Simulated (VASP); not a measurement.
# Y2H2C (P-3m1) in VASP: notebook

Aim: see how the results for Y2H2C move with the level of theory and the settings. Levels: PBEsol+D3(BJ), PBEsol. Tasks: single point.

Program: VASP 6.6.1. These are calculated values, not measurements. Logs are shortened: lines on timing, memory, paths and dates and some standing lists are left out, and cuts for length are marked.

### 1 The cell of the first run

It takes space group P-3m1 (No. 164, trigonal). Conventional cell: a = 3.656 Å, b = 3.656 Å, c = 5.997 Å, α = 90.00°, β = 90.00°, γ = 120.00°. Y (site symmetry 3m) has 4 H at 2.28 to 2.33 Å and 3 C at 2.51 Å within 3.0 Å. Within 3.0 Å of H (site symmetry 3m) lie 4 Y at 2.28 to 2.33 Å and 3 H at 2.47 Å. Within 3.3 Å of C (site symmetry -3m) lie 6 Y at 2.51 Å and 6 H at 3.16 Å.

### 2 Single point, PBEsol+D3(BJ)

File INCAR:

```
SYSTEM = Y2H2C
PREC = Accurate
ENCUT = 520
EDIFF = 1E-6
ISMEAR = 1
SIGMA = 0.15
LREAL = .False.
LASPH = .True.
NELM = 80
ALGO = Normal
ISIF = 2
LWAVE = .False.
LCHARG = .True.
GGA = PS
IVDW = 12
LELF = .True.
LVHAR = .True.
NBANDS = 22
```

File KPOINTS:

```
Automatic mesh
0
Gamma
  6 6 3
  0 0 0
```

File POSCAR:

```
Y2H2C
1.0
    3.6556000000      0.0000000000      0.0000000000
   -1.8278000000      3.1658424661      0.0000000000
    0.0000000000      0.0000000000      5.9973000000
Y H C
2 2 1
Direct
    0.3333333333      0.6666666667      0.2265000000
    0.6666666667      0.3333333333      0.7735000000
    0.3333333333      0.6666666667      0.6070000000
    0.6666666667      0.3333333333      0.3930000000
    0.0000000000      0.0000000000      0.0000000000
```

Potentials or basis: VASP PAW PBE potentials, release 64 (Y_sv, H, C).

Run with:

```bash
cat potpaw_PBE.64/Y_sv/POTCAR potpaw_PBE.64/H/POTCAR potpaw_PBE.64/C/POTCAR > POTCAR
mpirun -np 1 vasp_std > vasp.out
```

OUTCAR:

```text
SYSTEM = Y2H2C
   PREC = Accurate
   ENCUT = 520
   EDIFF = 1E-6
   ISMEAR = 1
   LREAL = .False.
   LASPH = .True.
   NELM = 80
   ISIF = 2
   GGA = PS
   IVDW = 12
 IVDW          = 12

 ion  position               nearest neighbor table
   1  0.333  0.667  0.227-   3 2.28   4 2.33   4 2.33   4 2.33   5 2.51   5 2.51   5 2.51   2 3.44
                             2 3.44   2 3.44   2 3.90   2 3.90   2 3.90
   2  0.667  0.333  0.773-   4 2.28   3 2.33   3 2.33   3 2.33   5 2.51   5 2.51   5 2.51   1 3.44
                             1 3.44   1 3.44   1 3.90   1 3.90   1 3.90
   3  0.333  0.667  0.607-   1 2.28   2 2.33   2 2.33   2 2.33
   4  0.667  0.333  0.393-   2 2.28   1 2.33   1 2.33   1 2.33
   5  0.000  0.000  0.000-   1 2.51   2 2.51   2 2.51   1 2.51   2 2.51   1 2.51

  LATTYP: Found a hexagonal cell.
 ALAT       =     3.6556000000
 C/A-ratio  =     1.6405788379

  Lattice vectors:

 A1 = (   3.6556000000,   0.0000000000,   0.0000000000)
 A2 = (  -1.8278000000,   3.1658424661,   0.0000000000)
 A3 = (   0.0000000000,   0.0000000000,   5.9973000000)

Analysis of symmetry for initial positions (statically):
=====================================================================
 Subroutine PRICEL returns:
 Original cell was already a primitive cell.

 Routine SETGRP: Setting up the symmetry group for a
 hexagonal supercell.

 Subroutine GETGRP returns: Found 12 space group operations
 (whereof 12 operations were pure point group operations)
 out of a pool of 24 trial point group operations.

The static configuration has the point symmetry D_3d.

Analysis of symmetry for dynamics (positions and initial velocities):
=====================================================================
 Subroutine PRICEL returns:
 Original cell was already a primitive cell.

 Routine SETGRP: Setting up the symmetry group for a
 hexagonal supercell.

 Subroutine GETGRP returns: Found 12 space group operations
 (whereof 12 operations were pure point group operations)
 out of a pool of 24 trial point group operations.

The dynamic configuration has the point symmetry D_3d.

 Subroutine INISYM returns: Found 12 space group operations
 (whereof 12 operations are pure point group operations),
 and found     1 'primitive' translations

----------------------------------------------------------------------------------------

                                     Primitive cell

  volume of cell :      69.4071

  direct lattice vectors                    reciprocal lattice vectors
     3.655600000  0.000000000  0.000000000     0.273552905  0.157935843  0.000000000
    -1.827800000  3.165842466  0.000000000     0.000000000  0.315871687  0.000000000
     0.000000000  0.000000000  5.997300000     0.000000000  0.000000000  0.166741700

[... 88 lines left out ...]
   ISYM   =      2    0-nonsym 1-usesym 2-fastsym
   POTIM  = 0.5000    time-step for ionic-motion
   TEBEG  =    0.0;   TEEND  =   0.0 temperature during run
   PSTRESS=    0.0 pullay stress
   NELECT =      28.0000    total number of electrons
   NUPDOWN=      -1.0000    fix difference up-down
   EMIN   =  10.00;   EMAX   =-10.00  energy-range for DOS
   EFERMI =   0.00;   METHOD = LEGACY
   ISMEAR =     1;   SIGMA  =   0.15  broadening in eV -4-tet -1-fermi 0-gaus
   EFERMI_NEDOS =   21; number of points for ismear=-14 and -15
   IALGO  =     38    algorithm
   IMIX   =      4    mixing-type and parameters
     AMIX     =   0.40;   BMIX     =  1.00
     AMIX_MAG =   1.60;   BMIX_MAG =  1.00
  volume/ion in A,a.u.               =      13.88        93.68
  Fermi-wavevector in a.u.,A,eV,Ry     =   1.209650  2.285906 19.908755  1.463252
  Thomas-Fermi vector in A             =   2.345221
   LORBIT       =      0    0 simple, 1 ext, 2 COOP (PROOUT), +10 PAW based schemes
   GGA     = PS    functional components
   LHFCALC =     F    Hartree Fock is set to
   AEXX    =    0.0000 exact exchange contribution
   IVDW    =    12    specifies the selected vdW correction
   LEPSILON=     F    determine dielectric tensor
   LRPA    =     F    only Hartree local field effects (RPA)
 non-spin polarized calculation
 Methfessel and Paxton  Order N= 1 SIGMA  =   0.15
  energy-cutoff  :      520.00
  volume of cell :       69.41
 maximum number of plane-waves:      1882
 NGX is ok and might be reduce to    28
   NGX = 13   NGY = 13   NGZ = 23

 number of electron      28.0000000 magnetization

 Free energy of the ion-electron system (eV)
  ---------------------------------------------------
  ext. energy  EPLUGINS =         0.00000000
  ---------------------------------------------------
  free energy    TOTEN  =       -32.77282876 eV

  energy without entropy =      -32.77723494  energy(sigma->0) =      -32.77429749

 E-fermi :   2.6763     XC(G=0): -10.3258

 val. band max:        2.6181470072   @ k =   0.1667   0.0000   0.0000
 cond. band min:       2.7072707971   @ k =   0.5000   0.0000   0.0000
 fundamental gap:      0.0891237900
 Fermi energy:         2.6762999477

 k-point     1 :       0.0000    0.0000    0.0000
  band No.  band energies     occupation
      1     -38.3776      2.00000
      2     -38.3057      2.00000
      3     -18.8118      2.00000
      4     -18.2511      2.00000
      5     -18.2511      2.00000
      6     -18.1761      2.00000
[... 414 lines left out ...]
     21       9.9618      0.00000
     22      10.4930      0.00000

------------------------ aborting loop because EDIFF is reached ----------------------------------------

 Edisp (eV)   -1.09205

 E8    (eV) :    -0.7580

  FORCE on cell =-STRESS in cart. coord.  units (eV):
  Direction    XX          YY          ZZ          XY          YZ          ZX
  --------------------------------------------------------------------------------------
  -------------------------------------------------------------------------------------
  Total      -2.26311    -2.26311    -2.45670     0.00000    -0.00000     0.00000
  in kB     -52.24112   -52.24112   -56.70990     0.00000    -0.00000     0.00000
  external pressure =      -53.73 kB  Pullay stress =        0.00 kB

 VOLUME and BASIS-vectors are now :
 -----------------------------------------------------------------------------
  energy-cutoff  :      520.00
  volume of cell :       69.41
      direct lattice vectors                 reciprocal lattice vectors
     3.655600000  0.000000000  0.000000000     0.273552905  0.157935843  0.000000000
    -1.827800000  3.165842466  0.000000000     0.000000000  0.315871687  0.000000000
     0.000000000  0.000000000  5.997300000     0.000000000  0.000000000  0.166741700

 POSITION                                       TOTAL-FORCE (eV/Angst)
 -----------------------------------------------------------------------------------
     -0.00000      2.11056      1.35839        -0.000000      0.000000     -0.294957
      1.82780      1.05528      4.63891         0.000000     -0.000000      0.294957
     -0.00000      2.11056      3.64036         0.000000     -0.000000      0.095423
      1.82780      1.05528      2.35694        -0.000000      0.000000     -0.095423
      0.00000      0.00000      0.00000         0.000000      0.000000      0.000000
 -----------------------------------------------------------------------------------
    total drift:                                0.000000     -0.000000      0.000000

  FREE ENERGIE OF THE ION-ELECTRON SYSTEM (eV)
  ---------------------------------------------------
  free  energy   TOTEN  =       -33.8648803935 eV

  energy  without entropy=      -33.8692865669  energy(sigma->0) =      -33.86634912
```

OSZICAR:

```text
N       E                     dE             d eps       ncg     rms          rms(c)
DAV:   1     0.108331780345E+03    0.10833E+03   -0.13814E+04   748   0.123E+03
DAV:   2    -0.277754818931E+02   -0.13611E+03   -0.13008E+03   930   0.277E+02
DAV:   3    -0.378219673013E+02   -0.10046E+02   -0.99802E+01  1226   0.524E+01
DAV:   4    -0.382678348026E+02   -0.44587E+00   -0.44549E+00  1056   0.991E+00
DAV:   5    -0.382748012408E+02   -0.69664E-02   -0.69662E-02  1088   0.122E+00    0.443E+01
DAV:   6    -0.330959589945E+02    0.51788E+01   -0.30452E+01   902   0.212E+01    0.350E+01
DAV:   7    -0.328252400870E+02    0.27072E+00   -0.32016E+00   898   0.767E+00    0.224E+01
DAV:   8    -0.328189684938E+02    0.62716E-02   -0.82522E-01  1108   0.441E+00    0.637E+00
DAV:   9    -0.327744376085E+02    0.44531E-01   -0.21448E-01   938   0.202E+00    0.229E+00
DAV:  10    -0.327729777732E+02    0.14598E-02   -0.23315E-02  1052   0.840E-01    0.209E-01
DAV:  11    -0.327728755954E+02    0.10218E-03   -0.17448E-03   928   0.227E-01    0.154E-01
DAV:  12    -0.327728250571E+02    0.50538E-04   -0.28994E-04  1110   0.106E-01    0.571E-02
DAV:  13    -0.327728291920E+02   -0.41349E-05   -0.50422E-05  1126   0.361E-02    0.468E-02
DAV:  14    -0.327728287633E+02    0.42871E-06   -0.59384E-06   922   0.165E-02
   1 F= -.33864880E+02 E0= -.33866349E+02  d E =0.440617E-02
```

stdout:

```text
POSCAR found type information on POSCAR Y H C
 POSCAR found :  3 types and       5 ions
 scaLAPACK will be used
 -----------------------------------------------------------------------------
|                                                                             |
|                                                                             |
|     You enforced a specific xc type in the INCAR file but a different       |
|     I HOPE YOU KNOW WHAT YOU ARE DOING!                                     |
|                                                                             |
 -----------------------------------------------------------------------------

 LDA part: xc-table for (Slater+PW92), standard interpolation
 POSCAR, INCAR and KPOINTS ok, starting setup
 FFT: planning ... GRIDC
 FFT: planning ... GRID_SOFT
 FFT: planning ... GRID
 WAVECAR not read
 entering main loop
```

Wall time 50 s (1 thread of AMD EPYC 7R43 (Zen 3), shared host); peak memory 0.18 GiB.

Results:

```yaml
Free_energy: -33.8649 eV
Pressure: -5.4 GPa
Largest_force: 0.295 eV/Å
Band_gap_on_the_k_mesh: zero (band 14 reaches 3.76 eV, above the bottom of band 15 at 2.71 eV)
Dispersion_energy_per_atom: -0.218 eV
```

Forces in eV/Å, atoms in the order of the input:
```
Y    0.000  0.000 -0.295
Y    0.000  0.000  0.295
H    0.000  0.000  0.095
H    0.000  0.000 -0.095
C    0.000  0.000  0.000
```

Caveat: the PAW data sets were made with another functional, which shifts forces and pressure a little; pairwise dispersion overbinds metals, which lowers pressure and volume.

### 3 Single point, PBEsol

File INCAR:

```
ALGO     = Normal         # electronic algorithm
EDIFF    = 1E-6           # SCF threshold, eV
ENCUT    = 520            # plane-wave cutoff, eV
GGA      = PS             # functional
ISIF     = 2              # what is computed and relaxed
ISMEAR   = 1              # smearing method
LASPH    = T              # aspherical terms in the spheres
LCHARG   = T              # write CHGCAR
LELF     = T              # ELF
LREAL    = F              # projectors in reciprocal space
LVHAR    = T            
LWAVE    = F              # write WAVECAR
NBANDS   = 22             # bands
NELM     = 80             # most SCF steps
PREC     = Accurate       # precision mode
SIGMA    = 0.15           # smearing width, eV
```

File KPOINTS:

```
k-points
0
Gamma
  6 6 3
```

POSCAR is that of step 2.

Potentials or basis: VASP PAW PBE potentials, release 64 (Y_sv, H, C).

Run with:

```bash
cat potpaw_PBE.64/Y_sv/POTCAR potpaw_PBE.64/H/POTCAR potpaw_PBE.64/C/POTCAR > POTCAR
mpirun -np 1 vasp_std > vasp.out
```

OUTCAR:

```text
EDIFF = 1E-6
   ENCUT = 520
   GGA = PS
   ISIF = 2
   ISMEAR = 1
   LASPH = T
   LREAL = F
   NELM = 80
   PREC = Accurate

 ion  position               nearest neighbor table
   1  0.333  0.667  0.227-   3 2.28   4 2.33   4 2.33   4 2.33   5 2.51   5 2.51   5 2.51   2 3.44
                             2 3.44   2 3.44   2 3.90   2 3.90   2 3.90
   2  0.667  0.333  0.773-   4 2.28   3 2.33   3 2.33   3 2.33   5 2.51   5 2.51   5 2.51   1 3.44
                             1 3.44   1 3.44   1 3.90   1 3.90   1 3.90
   3  0.333  0.667  0.607-   1 2.28   2 2.33   2 2.33   2 2.33
   4  0.667  0.333  0.393-   2 2.28   1 2.33   1 2.33   1 2.33
   5  0.000  0.000  0.000-   1 2.51   2 2.51   2 2.51   1 2.51   2 2.51   1 2.51

  LATTYP: Found a hexagonal cell.
 ALAT       =     3.6556000000
 C/A-ratio  =     1.6405788379

  Lattice vectors:

 A1 = (   3.6556000000,   0.0000000000,   0.0000000000)
 A2 = (  -1.8278000000,   3.1658424661,   0.0000000000)
 A3 = (   0.0000000000,   0.0000000000,   5.9973000000)

Analysis of symmetry for initial positions (statically):
=====================================================================
 Subroutine PRICEL returns:
 Original cell was already a primitive cell.

 Routine SETGRP: Setting up the symmetry group for a
 hexagonal supercell.

 Subroutine GETGRP returns: Found 12 space group operations
 (whereof 12 operations were pure point group operations)
 out of a pool of 24 trial point group operations.

The static configuration has the point symmetry D_3d.

Analysis of symmetry for dynamics (positions and initial velocities):
=====================================================================
 Subroutine PRICEL returns:
 Original cell was already a primitive cell.

 Routine SETGRP: Setting up the symmetry group for a
[... 121 lines left out ...]
   IALGO  =     38    algorithm
   IMIX   =      4    mixing-type and parameters
     AMIX     =   0.40;   BMIX     =  1.00
     AMIX_MAG =   1.60;   BMIX_MAG =  1.00
  volume/ion in A,a.u.               =      13.88        93.68
  Fermi-wavevector in a.u.,A,eV,Ry     =   1.209650  2.285906 19.908755  1.463252
  Thomas-Fermi vector in A             =   2.345221
   LORBIT       =      0    0 simple, 1 ext, 2 COOP (PROOUT), +10 PAW based schemes
   GGA     = PS    functional components
   LHFCALC =     F    Hartree Fock is set to
   AEXX    =    0.0000 exact exchange contribution
   IVDW    =     0    specifies the selected vdW correction
   LEPSILON=     F    determine dielectric tensor
   LRPA    =     F    only Hartree local field effects (RPA)
 non-spin polarized calculation
 Methfessel and Paxton  Order N= 1 SIGMA  =   0.15
  energy-cutoff  :      520.00
  volume of cell :       69.41
 maximum number of plane-waves:      1882
 NGX is ok and might be reduce to    28
   NGX = 13   NGY = 13   NGZ = 23

 number of electron      28.0000000 magnetization

 Free energy of the ion-electron system (eV)
  ---------------------------------------------------
  ext. energy  EPLUGINS =         0.00000000
  ---------------------------------------------------
  free energy    TOTEN  =       -32.77282876 eV

  energy without entropy =      -32.77723494  energy(sigma->0) =      -32.77429749

 E-fermi :   2.6763     XC(G=0): -10.3258

 val. band max:        2.6181470072   @ k =   0.1667   0.0000   0.0000
 cond. band min:       2.7072707971   @ k =   0.5000   0.0000   0.0000
 fundamental gap:      0.0891237900
 Fermi energy:         2.6762999477

 k-point     1 :       0.0000    0.0000    0.0000
  band No.  band energies     occupation
      1     -38.3776      2.00000
      2     -38.3057      2.00000
      3     -18.8118      2.00000
      4     -18.2511      2.00000
      5     -18.2511      2.00000
      6     -18.1761      2.00000
[... 414 lines left out ...]
     21       9.9618      0.00000
     22      10.4930      0.00000

------------------------ aborting loop because EDIFF is reached ----------------------------------------

  FORCE on cell =-STRESS in cart. coord.  units (eV):
  Direction    XX          YY          ZZ          XY          YZ          ZX
  --------------------------------------------------------------------------------------
  -------------------------------------------------------------------------------------
  Total       -1.1303751     -1.1303751     -1.3108417      0.0000000     -0.0000000      0.0000000
  in kB      -26.0933254    -26.0933254    -30.2591764      0.0000000     -0.0000000      0.0000000
  external PRESSURE =     -27.4819424 kB  Pullay stress =       0.0000000 kB

 VOLUME and BASIS-vectors are now :
 -----------------------------------------------------------------------------
  energy-cutoff  :      520.00
  volume of cell :       69.41
      direct lattice vectors                 reciprocal lattice vectors
     3.655600000  0.000000000  0.000000000     0.273552905  0.157935843  0.000000000
    -1.827800000  3.165842466  0.000000000     0.000000000  0.315871687  0.000000000
     0.000000000  0.000000000  5.997300000     0.000000000  0.000000000  0.166741700

 POSITION                                       TOTAL-FORCE (eV/Angst)
 -----------------------------------------------------------------------------------
     -0.00000      2.11056      1.35839        -0.000000     -0.000000     -0.299358
      1.82780      1.05528      4.63891         0.000000      0.000000      0.299358
     -0.00000      2.11056      3.64036        -0.000000     -0.000000      0.095993
      1.82780      1.05528      2.35694        -0.000000      0.000000     -0.095993
      0.00000      0.00000      0.00000        -0.000000      0.000000     -0.000000
 -----------------------------------------------------------------------------------
    total drift:                                0.000000     -0.000000      0.000000

  FREE ENERGIE OF THE ION-ELECTRON SYSTEM (eV)
  ---------------------------------------------------
  free  energy   TOTEN  =       -32.7728287633 eV

  energy  without entropy=      -32.7772349367  energy(sigma->0) =      -32.77429749
```

stdout:

```text
POSCAR found type information on POSCAR Y H C
 POSCAR found :  3 types and       5 ions
 scaLAPACK will be used
 -----------------------------------------------------------------------------
|                                                                             |
|                                                                             |
|     You enforced a specific xc type in the INCAR file but a different       |
|     I HOPE YOU KNOW WHAT YOU ARE DOING!                                     |
|                                                                             |
 -----------------------------------------------------------------------------

 LDA part: xc-table for (Slater+PW92), standard interpolation
 POSCAR, INCAR and KPOINTS ok, starting setup
 FFT: planning ... GRIDC
 FFT: planning ... GRID_SOFT
 FFT: planning ... GRID
 WAVECAR not read
 entering main loop
```

It took 48 s on 1 thread of AMD EPYC 7R43 (Zen 3), shared host; peak memory 0.17 GiB.

What came out:

* Free energy: -32.7728 eV
* Pressure: -2.7 GPa
* Largest force: 0.299 eV/Å
* Band gap on the k mesh: zero (band 14 reaches 3.76 eV, above the bottom of band 15 at 2.71 eV)

Forces on the atoms (eV/Å):
```
Y    0.000  0.000 -0.299
Y    0.000  0.000  0.299
H    0.000  0.000  0.096
H    0.000  0.000 -0.096
C    0.000  0.000  0.000
```

Stress tensor (GPa, compression positive):
```
-2.61  0.00  0.00
 0.00 -2.61  0.00
 0.00  0.00 -3.03
```

Levels at points of the mesh, in eV from the Fermi level:
| k point | band 11 | band 12 | band 13 | band 14 | band 15 | band 16 | band 17 | band 18 |
| --- | --- | --- | --- | --- | --- | --- | --- | --- |
| (0.00, 0.00, 0.00) | -3.81 | -0.33 | -0.33 | 1.08 | 2.77 | 3.17 | 3.17 | 3.79 |
| (0.50, 0.00, 0.00) | -3.11 | -1.19 | -0.42 | -0.33 | 0.03 | 4.62 | 4.84 | 5.26 |

Caveat: the PAW data sets were made with another functional, which shifts forces and pressure a little.
